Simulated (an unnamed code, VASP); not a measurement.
# AlCo: VASP beside the unnamed code

One calculation is typed for both programs; each brings its own data sets and cutoff. How far apart do they land? The cell is taken from a series of runs on this material, whose earlier steps may have relaxed, scaled, displaced or heated it; both programs get it as it stands.

Program: the unnamed code. Level of theory: plane waves, with VASP 6.6.1 beside it; single point at r2SCAN with rVV10. Results are calculated unless marked as measured.

## (1) Starting point

The structure is cubic, space group Pm-3m (No. 221). Conventional cell: a = 2.817 Å, b = 2.817 Å, c = 2.817 Å, α = 90.00°, β = 90.00°, γ = 90.00°. Nearest to Al lie 8 Co at 2.44 Å. Nearest to Co lie 8 Al at 2.44 Å. Farther neighbours are not listed.

Structure file:

```cif
data_structure
_symmetry_space_group_name_H-M 'Pm-3m'
_symmetry_Int_Tables_number 221
_cell_length_a 2.8169
_cell_length_b 2.8169
_cell_length_c 2.8169
_cell_angle_alpha 90.000
_cell_angle_beta 90.000
_cell_angle_gamma 90.000
_cell_volume 22.35
loop_
_atom_site_label
_atom_site_type_symbol
_atom_site_symmetry_multiplicity
_atom_site_Wyckoff_symbol
_atom_site_fract_x
_atom_site_fract_y
_atom_site_fract_z
_atom_site_occupancy
Al1 Al 1 a 0.00000 0.00000 0.00000 1
Co1 Co 1 b 0.50000 0.50000 0.50000 1
```

## (2) the unnamed code: single point, r2SCAN with rVV10

The unnamed code runs on its default PAW (the set named soft_2) files.

A single point gives forces, pressure and levels at one fixed geometry, so differences don't come from the geometry; what else differs is listed under the comparison.

File input.yaml:

```yaml
crystal:
  lattice:
    - [2.816949, 0.0, 0.0]
    - [0.0, 2.816949, 0.0]
    - [0.0, 0.0, 2.816949]
  atoms:
    - { symbol: Al, position: [0.0, 0.0, 0.0] }
    - { symbol: Co, position: [0.5, 0.5, 0.5] }
hamiltonian:
  xc: r2scan
  pseudopotentials: { kind: paw }
  dispersion: rvv10
magnetization:
  spin_polarized: true
kpoints:
  mp_grid: { grid: [8, 8, 8] }
scf:
  occupations: { method: fermi_dirac, width: 0.05 }
  n_extra_bands: 6
output:
  forces: true
  stress: true
  eigenvalues: true
```

Command:

```bash
$ dft run input.yaml --threads 4 --pin off --max-ram 9216MiB --backend cpu --events-out ev --progress --plain --runs-dir out
```

Numbers of over 12 decimals in the logs are rounded to 6 here.

What it wrote:

```text
scf.n_extra_bands = 6 over 10 filled bands (N_el = 20.0): the run solves 16 bands
Engine: dft, aarch64-unknown-linux-gnu
Pseudopotentials: kind: paw
Pseudopotential: Al, paw, valence charge 3, recommended cutoff 500 eV (meta_gga), Al.paw
Pseudopotential: Co, paw, valence charge 17, recommended cutoff 500 eV (meta_gga), Co.paw
Functional definition: r2SCAN+rVV10
  parameter k0 = 0.174
  parameter k1 = 0.065
  parameter a1 = 4.9479
  exchange = r2scan_x(k0 = k0, k1 = k1, a1 = a1)
  correlation = r2scan_c + rvv10(11.95, 0.0093)
Crystal: 2 atoms, lattice volume = 22.353 Å³
Basis set: ecut = 500 eV, 587 PW (Γ), exchange–correlation on 96×96×96 points (64 copies of the dense FFT grid, shifted against one another)
Bands: 16, of which v1, the nominal top of the filled ones, is band 10 counted from 1 (9 counted from 0)
Symmetry: 48 space group operations
Space group: Pm-3m (ITA 221), of the structure as read, at distance tolerance 2.8e-5 Å
k-points: 35 of 512
Non-local potential: Al, projectors of the file, l = 0: 2, l = 1: 2, l = 2: 1
Non-local potential: Co, projectors of the file, l = 0: 3, l = 1: 2, l = 2: 3, l = 3: 1
PAW form: soft (Blöchl's): semilocal exchange-correlation on the pseudo side does not see the compensation charge
rVV10 density: all electrons in the spheres
PAW frozen core: Al, regenerated for the run's functional (the file was generated under x = pbe(κ = 0.804, μ = 0.219515), c = pbe(β = 0.066725))
PAW frozen core: Co, regenerated for the run's functional (the file was generated under x = pbe(κ = 0.804, μ = 0.219515), c = pbe(β = 0.066725))
PAW one-centre angular grid: Al, 302 points (default); XC on 160 Gauss nodes
PAW one-centre angular grid: Co, 590 points (default); XC on 160 Gauss nodes
Initial density: superposition of atomic densities (chi_scale 0.1, normalization cell, long waves kept (reshape's long-wave potential 0.00 eV rms))
Initial wavefunctions: pseudopotential atomic-orbital guess
Functional: x = r2scan, c = r2scan + rvv10(b = 11.95, C = 0.0093); τ floored in thin density (d = 2e-4 eV/Å³)
SCF iter   1: F=—  HF=-5671.769038 eV  |F-HF|=—  |Δ(HF+E_count)|=         —  Δρ=3.86e-2 (↑3.86e-2 ↓3.86e-2)  dr2=1.31e0  dr2_τ=1.41e-2  dr2_m=0.00e0  M=0.000 μB ∫|m|=0.000 μB  β_m=0.30  ethr=3.10e-3  ⟨swp⟩=5.0  Hψ=2614  notcnv=0  defer=9
preconditioner: auto → none  [metal: Δε(μ)=0.014 eV  Ē_g=11.916 eV  σ=0.050 eV  W_gap=0.07  n_scr=6 (ndim 8)  ℏωp=27.2 eV  f_vac=0.000  D(μ)=1.37/eV (n_scr^D=18)  sad-step TF]
SCF iter   2: F=—  HF=-5670.559215 eV  |F-HF|=—  |Δ(HF+E_count)|=    1.21e0  Δρ=1.37e-1 (↑1.12e-1 ↓1.37e-1)  dr2=2.50e-1  dr2_τ=3.54e-2  dr2_m=3.12e0  M=1.489 μB ∫|m|=1.489 μB  ethr=3.10e-3  ⟨swp⟩=3.0  Hψ=1171  notcnv=0  defer=44
Mixer restart at iter 2: flushing history
SCF iter   3: F=—  HF=-5671.536222 eV  |F-HF|=—  |Δ(HF+E_count)|=         —  Δρ=5.77e-2 (↑5.77e-2 ↓4.76e-2)  dr2=2.64e-1  dr2_τ=8.61e-3  dr2_m=4.91e-1  M=0.548 μB ∫|m|=0.759 μB  β_m=0.30  ethr=1.25e-3  ⟨swp⟩=3.4  Hψ=3046  notcnv=0  defer=49
SCF iter   4: F=—  HF=-5671.538962 eV  |F-HF|=—  |Δ(HF+E_count)|=   2.74e-3  Δρ=4.72e-2 (↑4.72e-2 ↓4.43e-2)  dr2=1.18e-1  dr2_τ=1.21e-2  dr2_m=3.92e-1  M=0.449 μB ∫|m|=0.674 μB  β_m=0.50  ethr=1.25e-3  ⟨swp⟩=2.0  Hψ=1934  notcnv=0  defer=93
SCF iter   5: F=—  HF=-5671.755494 eV  |F-HF|=—  |Δ(HF+E_count)|=   2.17e-1  Δρ=5.33e-2 (↑5.33e-2 ↓1.79e-2)  dr2=7.19e-1  dr2_τ=3.62e-3  dr2_m=7.09e-2  M=0.154 μB ∫|m|=0.447 μB  β_m=0.53  ethr=5.90e-4  ⟨swp⟩=2.7  Hψ=1886  notcnv=0  defer=93
SCF iter   6: F=—  HF=-5671.724217 eV  |F-HF|=—  |Δ(HF+E_count)|=   3.13e-2  Δρ=3.18e-2 (↑3.18e-2 ↓2.46e-2)  dr2=3.89e-1  dr2_τ=1.98e-3  dr2_m=6.89e-3  M=0.160 μB ∫|m|=0.448 μB  β_m=0.44  ethr=5.90e-4  ⟨swp⟩=2.8  Hψ=2753  notcnv=0  defer=86
SCF iter   7: F=—  HF=-5671.687925 eV  |F-HF|=—  |Δ(HF+E_count)|=   3.63e-2  Δρ=1.38e-2 (↑1.12e-2 ↓1.38e-2)  dr2=7.80e-2  dr2_τ=1.38e-3  dr2_m=1.05e-3  M=0.160 μB ∫|m|=0.422 μB  β_m=0.72  ethr=5.90e-4  ⟨swp⟩=2.5  Hψ=1765  notcnv=0  defer=86
SCF iter   8: F=—  HF=-5671.683706 eV  |F-HF|=—  |Δ(HF+E_count)|=   4.22e-3  Δρ=3.45e-3 (↑3.45e-3 ↓2.99e-3)  dr2=4.78e-3  dr2_τ=5.56e-5  dr2_m=2.05e-4  M=0.145 μB ∫|m|=0.334 μB  β_m=0.78  ethr=3.90e-4  ⟨swp⟩=2.1  Hψ=1541  notcnv=0  defer=85
SCF iter   9: F=—  HF=-5671.683728 eV  |F-HF|=—  |Δ(HF+E_count)|=   2.21e-5  Δρ=7.10e-4 (↑7.03e-4 ↓7.10e-4)  dr2=1.21e-6  dr2_τ=1.23e-6  dr2_m=1.01e-4  M=0.144 μB ∫|m|=0.314 μB  β_m=0.89  ethr=2.39e-5  ⟨swp⟩=2.6  Hψ=2052  notcnv=0  defer=88
SCF iter  10: F=—  HF=-5671.683880 eV  |F-HF|=—  |Δ(HF+E_count)|=   1.52e-4  Δρ=2.89e-4 (↑1.49e-4 ↓2.89e-4)  dr2=2.21e-5  dr2_τ=1.39e-7  dr2_m=2.09e-6  M=0.143 μB ∫|m|=0.299 μB  β_m=0.95  ethr=6.05e-9  ⟨swp⟩=3.1  Hψ=2176  notcnv=0  defer=88
iter 11 did not close the SCF: its close was put off for a magnetic moment that had not settled (scf_convergence_deferred on its scf_iter line)
SCF iter  11: F=-5671.683887 eV  HF=-5671.683886 eV  |F-HF|=1.04e-7  |Δ(HF+E_count)|=   6.57e-6  Δρ=1.50e-5 (↑1.50e-5 ↓1.20e-5)  dr2=1.40e-8  dr2_τ=5.11e-9  dr2_m=2.67e-8  M=0.142 μB ∫|m|=0.294 μB  β_m=0.97  ethr=5.00e-10  ⟨swp⟩=7.8  Hψ=5894  notcnv=0
iter 12 did not close the SCF: its close was put off for a magnetic moment that had not settled (scf_convergence_deferred on its scf_iter line)
SCF iter  12: F=-5671.683887 eV  HF=-5671.683887 eV  |F-HF|=3.71e-9  |Δ(HF+E_count)|=   1.81e-7  Δρ=6.04e-6 (↑6.04e-6 ↓2.31e-6)  dr2=2.62e-9  dr2_τ=3.21e-11  dr2_m=3.37e-9  M=0.142 μB ∫|m|=0.294 μB  β_m=0.99  ethr=6.98e-11  ⟨swp⟩=2.2  Hψ=3758  notcnv=0
SCF iter  13: F=-5671.683887 eV  HF=-5671.683887 eV  |F-HF|=4.41e-10  |Δ(HF+E_count)|=   1.06e-8  Δρ=1.87e-6 (↑1.87e-6 ↓5.83e-7)  dr2=8.15e-10  dr2_τ=4.96e-12  dr2_m=1.54e-10  M=0.142 μB ∫|m|=0.294 μB  ethr=1.31e-11  ⟨swp⟩=1.3  Hψ=3518  notcnv=0
SCF 1 converged in 13 iterations: F = -5671.683887 eV  dr2 = 8.15e-10
  greatest PAW one-centre occupation: 1.003 electrons in one spin orbital (limit 2), on the Co atom at site 1 (counted from 0), in its partial waves of l = 1
SCF converged after 13 iterations
Magnetization: 0.1422 μB (10.0711 up, 9.9289 down)
Absolute magnetization: 0.2939 μB (∫|ρ↑−ρ↓|, with the PAW one-centre terms)
Spin contamination: 0.0140 ħ² per cell (⟨S²⟩ above its minimum at these occupations)
Per-site moments (μB) at R_I (Å): [(-0.017954, 1.006314), (0.213167, 1.006314)]
Free energy (F): -5671.683887 eV
Harris-Foulkes:  -5671.683887 eV  (|F-HF|=4.41e-10)
Internal energy: -5671.677283 eV  (E = F + TS)
E sigma→0 (E₀):  -5671.680585 eV
Entropy (-TS):   -0.006604 eV (-3.302 meV/atom)
Fermi energy:    14.922975 eV
--- Per-component energies (eV) ---
  E_band       = -298.259445
  E_kinetic    = 485.809282
  E_local      = -3631.682858  (includes V_loc(G=0)·N_el)
  E_nonlocal   = 467.884360
  E_hartree    = 1572.189472
  E_xc         = -195.666473
  E_vxc        = -264.971086  (∫ρ·V_xc dr)
  E_paw        = -1999.744408  (= ΣΔE_a)
  E_vpaw       = -516.156188  (= ΣTr[D̂ρ^β])
  E_aug_tail   = 0.000032  (compensation charges beyond the density's cutoff)
  E_vtau       = 16.475793  (kinetic-family band-sum trace: ∫τ·v_τ [+ j·A + Jᵃ·Aᵃ] dr)
  E_ewald      = -2370.111377
  E_core_change = -0.355314  (= ΣΔE_core)
  E_smearing   = -0.006604  (= −TS)
  E_closure    = -0.000000  (closes the sum)
  Σ components = -5671.683887   (vs F -5671.683887, Δ=0.00e0)
--- Forces (eV/Å), atoms counted from 1 ---
  atom   1  Al    -0.00000000     0.00000000     0.00000000
  atom   2  Co     0.00000000    -0.00000000     0.00000000
  max |Σ_I F_I| component: 1.22e-28 eV/Å
--- Stress (GPa, compression-positive) ---
        0.527478       0.000000       0.000000
        0.000000       0.527478       0.000000
        0.000000       0.000000       0.527478
  P = ⅓ Tr σ = 0.5275 GPa (5.275 kbar)
--- Band table (eV; the first three rows and the last of 70) ---
  k-point 0 ↑: bands = [... 6 lower, 11.5751, 13.8337, 13.8337, 13.8337, 21.4975, 21.4975, 21.4975, 24.0878, ... 2 higher]
  k-point 1 ↑: bands = [... 6 lower, 11.6630, 13.6753, 13.6753, 13.8509, 19.1796, 21.9263, 21.9263, 24.0467, ... 2 higher]
  k-point 2 ↑: bands = [... 6 lower, 11.8842, 13.3301, 13.3301, 13.8927, 16.5730, 23.0869, 23.0869, 23.9322, ... 2 higher]
  k-point 34 ↓: bands = [... 6 lower, 10.5592, 15.2072, 15.2072, 17.2618, 17.2618, 17.2618, 20.1425, 20.6658, ... 2 higher]
```

Run time: 2.7 s. Hardware: 4 threads of Arm Neoverse V1, shared host; peak memory 0.42 GiB.

Reading the cycles: dr2 is the Hartree energy of the density residual (eV), the measure of convergence; HF is the Harris–Foulkes estimate of the energy, which meets the free energy F at convergence.

The run ends at a pressure of 0.53 GPa.

(Part 1 of 2 ends here.)

[Lines on the potential files, build, host, timing and source positions are cut from VASP's logs without a mark.]

[Logs are printed without paths, hosts, clocks, repeated set-up lines and the standing remarks that a program may print on its own settings, such as how far it seeks lower states.]

[Hosts, paths, dates, database ids (printed as entryN), source tags and the programs' standing remarks are cut or masked in the printed files.]
